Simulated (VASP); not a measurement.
# BPt3 (P6_3/mmc) in VASP: further runs

The runs below take BPt3 through single point, relaxation of cell and atoms, with r2SCAN.

All numbers are computed with VASP 6.6.1; they aren't measurements. Logs are shortened: lines on timing, memory, paths and dates and some standing lists are left out, and cuts for length are marked.

**1. The crystal as given**

It takes space group P6_3/mmc (No. 194, hexagonal). The conventional cell has a = 7.116 Å, b = 7.116 Å, c = 2.720 Å, α = 90.00°, β = 90.00°, γ = 120.00°. Around B (site symmetry -6m2) lie 6 Pt at 2.15 Å. Pt (site symmetry mm2) is surrounded by 2 B at 2.15 Å.

The cell comes from a database or a generator and needn't be the stable form of this composition.

**2. Single point, r2SCAN**

File POSCAR:

```
BPt3
1.0
    7.1155199822      0.0000000000      0.0000000000
   -3.5577599911      6.1622210657      0.0000000000
    0.0000000000      0.0000000000      2.7202805757
B Pt
2 6
Direct
    0.6666666667      0.3333333333      0.2500000000
    0.3333333333      0.6666666667      0.7500000000
    0.3956181848      0.1978090924      0.7500000000
    0.8021909076      0.1978090924      0.7500000000
    0.8021909076      0.6043818152      0.7500000000
    0.6043818152      0.8021909076      0.2500000000
    0.1978090924      0.8021909076      0.2500000000
    0.1978090924      0.3956181848      0.2500000000
```

File INCAR.step1:

```
SYSTEM = BPt3
  PREC = Accurate
  ENCUT = 520
  ISMEAR = 0
  SIGMA = 0.1
  LREAL = .False.
  LASPH = .True.
  NELM = 60
  NBANDS = 43
  GGA = PE
  ALGO = Normal
  EDIFF = 1E-4
  LWAVE = .True.
  LCHARG = .False.
```

File INCAR.step2:

```
SYSTEM = BPt3
  PREC = Accurate
  ENCUT = 520
  EDIFF = 1E-6
  ISMEAR = 0
  SIGMA = 0.1
  LREAL = .False.
  LASPH = .True.
  NELM = 60
  ALGO = Normal
  ISIF = 2
  LWAVE = .False.
  LCHARG = .False.
  METAGGA = R2SCAN
  LMIXTAU = .True.
  NBANDS = 43
  ISTART = 1
```

File KPOINTS:

```
Automatic mesh
0
Gamma
  3 3 6
  0 0 0
```

Potentials or basis: VASP PAW PBE potentials, release 64 (B, Pt).

On the command line:

```bash
$ cat potpaw_PBE.64/B/POTCAR potpaw_PBE.64/Pt/POTCAR > POTCAR
$ cp INCAR.step1 INCAR
$ mpirun -np 1 vasp_std > vasp.out
$ cp INCAR.step2 INCAR
$ mpirun -np 1 vasp_std > vasp.out
```

OUTCAR:

```text
SYSTEM = BPt3
   PREC = Accurate
   ENCUT = 520
   EDIFF = 1E-6
   ISMEAR = 0
   LREAL = .False.
   LASPH = .True.
   NELM = 60
   ISIF = 2
   METAGGA = R2SCAN
   ISTART = 1

 ion  position               nearest neighbor table
   1  0.667  0.333  0.250-   4 2.15   4 2.15   5 2.15   5 2.15   3 2.15   3 2.15
   2  0.333  0.667  0.750-   7 2.15   7 2.15   8 2.15   8 2.15   6 2.15   6 2.15
   3  0.396  0.198  0.750-   1 2.15   1 2.15   7 2.79   7 2.79   8 2.79   8 2.79   5 2.89   4 2.89

   4  0.802  0.198  0.750-   1 2.15   1 2.15   6 2.79   6 2.79   8 2.79   8 2.79   5 2.89   3 2.89

   5  0.802  0.604  0.750-   1 2.15   1 2.15   7 2.79   6 2.79   6 2.79   7 2.79   4 2.89   3 2.89

   6  0.604  0.802  0.250-   2 2.15   2 2.15   4 2.79   4 2.79   5 2.79   5 2.79   8 2.89   7 2.89

   7  0.198  0.802  0.250-   2 2.15   2 2.15   3 2.79   3 2.79   5 2.79   5 2.79   8 2.89   6 2.89

   8  0.198  0.396  0.250-   2 2.15   2 2.15   4 2.79   3 2.79   3 2.79   4 2.79   7 2.89   6 2.89

  LATTYP: Found a hexagonal cell.
 ALAT       =     7.1155199822
 C/A-ratio  =     0.3823024294

  Lattice vectors:

 A1 = (   7.1155199822,   0.0000000000,   0.0000000000)
 A2 = (  -3.5577599911,   6.1622210657,   0.0000000000)
 A3 = (   0.0000000000,   0.0000000000,   2.7202805757)

Analysis of symmetry for initial positions (statically):
=====================================================================
 Subroutine PRICEL returns:
 Original cell was already a primitive cell.

 Routine SETGRP: Setting up the symmetry group for a
 hexagonal supercell.

 Subroutine GETGRP returns: Found 24 space group operations
 (whereof 12 operations were pure point group operations)
 out of a pool of 24 trial point group operations.

The static configuration has the point symmetry D_3d.
 The point group associated with its full space group is D_6h.

Analysis of symmetry for dynamics (positions and initial velocities):
=====================================================================
 Subroutine PRICEL returns:
 Original cell was already a primitive cell.

 Routine SETGRP: Setting up the symmetry group for a
 hexagonal supercell.

 Subroutine GETGRP returns: Found 24 space group operations
 (whereof 12 operations were pure point group operations)
 out of a pool of 24 trial point group operations.

The dynamic configuration has the point symmetry D_3d.
 The point group associated with its full space group is D_6h.

 Subroutine INISYM returns: Found 24 space group operations
 (whereof 12 operations are pure point group operations),
 and found     1 'primitive' translations

[... 100 lines left out ...]
   ISYM   =      2    0-nonsym 1-usesym 2-fastsym
   POTIM  = 0.5000    time-step for ionic-motion
   TEBEG  =    0.0;   TEEND  =   0.0 temperature during run
   PSTRESS=    0.0 pullay stress
   NELECT =      66.0000    total number of electrons
   NUPDOWN=      -1.0000    fix difference up-down
   EMIN   =  10.00;   EMAX   =-10.00  energy-range for DOS
   EFERMI =   0.00;   METHOD = LEGACY
   ISMEAR =     0;   SIGMA  =   0.10  broadening in eV -4-tet -1-fermi 0-gaus
   EFERMI_NEDOS =   21; number of points for ismear=-14 and -15
   IALGO  =     38    algorithm
   IMIX   =      4    mixing-type and parameters
     AMIX     =   0.40;   BMIX     =  1.00
     AMIX_MAG =   1.60;   BMIX_MAG =  1.00
  volume/ion in A,a.u.               =      14.91       100.62
  Fermi-wavevector in a.u.,A,eV,Ry     =   1.344013  2.539817 24.577184  1.806372
  Thomas-Fermi vector in A             =   2.472041
   LORBIT       =      0    0 simple, 1 ext, 2 COOP (PROOUT), +10 PAW based schemes
   METAGGA = R2SCAN    functional components
   LHFCALC =     F    Hartree Fock is set to
   AEXX    =    0.0000 exact exchange contribution
   IVDW    =     0    specifies the selected vdW correction
   LEPSILON=     F    determine dielectric tensor
   LRPA    =     F    only Hartree local field effects (RPA)
 non-spin polarized calculation
 Gauss-broadening in eV      SIGMA  =   0.10
  energy-cutoff  :      520.00
  volume of cell :      119.28
 maximum number of plane-waves:      3238
 NGX is ok and might be reduce to    54
   NGX = 27   NGY = 27   NGZ = 11

 number of electron      65.9999990 magnetization

 Free energy of the ion-electron system (eV)
  ---------------------------------------------------
  ext. energy  EPLUGINS =         0.00000000
  ---------------------------------------------------
  free energy    TOTEN  =      -324.18263299 eV

  energy without entropy =     -324.15189542  energy(sigma->0) =     -324.16726421

 E-fermi :   8.5081     XC(G=0): -13.2736

 val. band max:        8.4759785307   @ k =   0.3333   0.0000   0.5000
 cond. band min:       8.5378383074   @ k =   0.0000   0.0000   0.1667
 fundamental gap:      0.0618597767
 Fermi energy:         8.5080635802

 k-point     1 :       0.0000    0.0000    0.0000
  band No.  band energies     occupation
      1      -3.3412      2.00000
      2      -2.3494      2.00000
      3       0.7549      2.00000
      4       0.7549      2.00000
      5       1.3639      2.00000
      6       1.3639      2.00000
[... 541 lines left out ...]
     42      15.1542      0.00000
     43      16.3342      0.00000

------------------------ aborting loop because EDIFF is reached ----------------------------------------

  FORCE on cell =-STRESS in cart. coord.  units (eV):
  Direction    XX          YY          ZZ          XY          YZ          ZX
  --------------------------------------------------------------------------------------
  -------------------------------------------------------------------------------------
  Total        0.4620369      0.4620369      0.6035539      0.0000000     -0.0000000      0.0000000
  in kB        6.2062547      6.2062547      8.1071649      0.0000000     -0.0000000      0.0000000
  external PRESSURE =       6.8398914 kB  Pullay stress =       0.0000000 kB

 VOLUME and BASIS-vectors are now :
 -----------------------------------------------------------------------------
  energy-cutoff  :      520.00
  volume of cell :      119.28
      direct lattice vectors                 reciprocal lattice vectors
     7.115519982  0.000000000  0.000000000     0.140537867  0.081139575  0.000000000
    -3.557759991  6.162221066  0.000000000     0.000000000  0.162279151  0.000000000
     0.000000000  0.000000000  2.720280576     0.000000000  0.000000000  0.367609139

 POSITION                                       TOTAL-FORCE (eV/Angst)
 -----------------------------------------------------------------------------------
      3.55776      2.05407      0.68007        -0.000000      0.000000      0.000000
     -0.00000      4.10815      2.04021        -0.000000      0.000000      0.000000
      2.11127      1.21894      2.04021        -0.039470     -0.022788      0.000000
      5.00425      1.21894      2.04021         0.039470     -0.022788      0.000000
      3.55776      3.72433      2.04021        -0.000000      0.045576     -0.000000
      1.44649      4.94328      0.68007         0.039470      0.022788      0.000000
     -1.44649      4.94328      0.68007        -0.039470      0.022788      0.000000
      0.00000      2.43789      0.68007        -0.000000     -0.045576      0.000000
 -----------------------------------------------------------------------------------
    total drift:                                0.000000     -0.000000      0.000000

  FREE ENERGIE OF THE ION-ELECTRON SYSTEM (eV)
  ---------------------------------------------------
  free  energy   TOTEN  =      -324.1826329920 eV

  energy  without entropy=     -324.1518954243  energy(sigma->0) =     -324.16726421
```

OUTCAR.step1:

```text
SYSTEM = BPt3
   PREC = Accurate
   ENCUT = 520
   ISMEAR = 0
   LREAL = .False.
   LASPH = .True.
   NELM = 60
[... 790 lines left out ...]
      1.44649      4.94328      0.68007         0.148476      0.085722      0.000000
     -1.44649      4.94328      0.68007        -0.148476      0.085722      0.000000
      0.00000      2.43789      0.68007        -0.000000     -0.171445     -0.000000
 -----------------------------------------------------------------------------------
    total drift:                                0.000000     -0.000000      0.000000

  FREE ENERGIE OF THE ION-ELECTRON SYSTEM (eV)
  ---------------------------------------------------
  free  energy   TOTEN  =       -50.3214960372 eV

  energy  without entropy=      -50.2895859700  energy(sigma->0) =      -50.30554100
```

OSZICAR.step1:

```text
N       E                     dE             d eps       ncg     rms          rms(c)
DAV:   1     0.402256765768E+03    0.40226E+03   -0.33598E+04  1040   0.147E+03
DAV:   2    -0.376940396875E+02   -0.43995E+03   -0.41604E+03  1159   0.319E+02
DAV:   3    -0.550620906388E+02   -0.17368E+02   -0.16807E+02  1177   0.587E+01
DAV:   4    -0.554012478906E+02   -0.33916E+00   -0.33632E+00  1229   0.793E+00
DAV:   5    -0.554074238298E+02   -0.61759E-02   -0.61545E-02  1163   0.110E+00    0.341E+01
DAV:   6    -0.506104667169E+02    0.47970E+01   -0.24426E+01  1154   0.248E+01    0.145E+01
DAV:   7    -0.503837767153E+02    0.22669E+00   -0.20322E+00  1124   0.698E+00    0.871E+00
DAV:   8    -0.503322861541E+02    0.51491E-01   -0.15113E-01  1155   0.165E+00    0.103E+00
DAV:   9    -0.503212973726E+02    0.10989E-01   -0.34360E-02  1105   0.931E-01    0.177E-01
DAV:  10    -0.503214922437E+02   -0.19487E-03   -0.35024E-03  1151   0.244E-01    0.742E-02
DAV:  11    -0.503214960372E+02   -0.37935E-05   -0.12191E-04   719   0.500E-02
   1 F= -.50321496E+02 E0= -.50305541E+02  d E =-.319101E-01
```

It took 3.3 min on 1 thread of Intel Xeon 6975P-C, shared host; peak memory 0.27 GiB.

Results:

| Property | Result |
| --- | --- |
| Free energy | -324.1826 eV |
| Pressure | 0.7 GPa |
| Largest force | 0.046 eV/Å |
| Band gap on the k mesh | none (metal or under the smearing width) |

Forces in eV/Å, atoms in the order of the input:
```
B    0.000  0.000  0.000
B    0.000  0.000  0.000
Pt  -0.039 -0.023  0.000
Pt   0.039 -0.023  0.000
Pt   0.000  0.046  0.000
Pt   0.039  0.023  0.000
Pt  -0.039  0.023  0.000
Pt   0.000 -0.046  0.000
```

Caveat: the k mesh is coarse (spacing up to 0.38 Å⁻¹), so the values aren't converged; the PAW data sets were made with another functional, which shifts forces and pressure a little.

(Continued in part 2 of 2.)
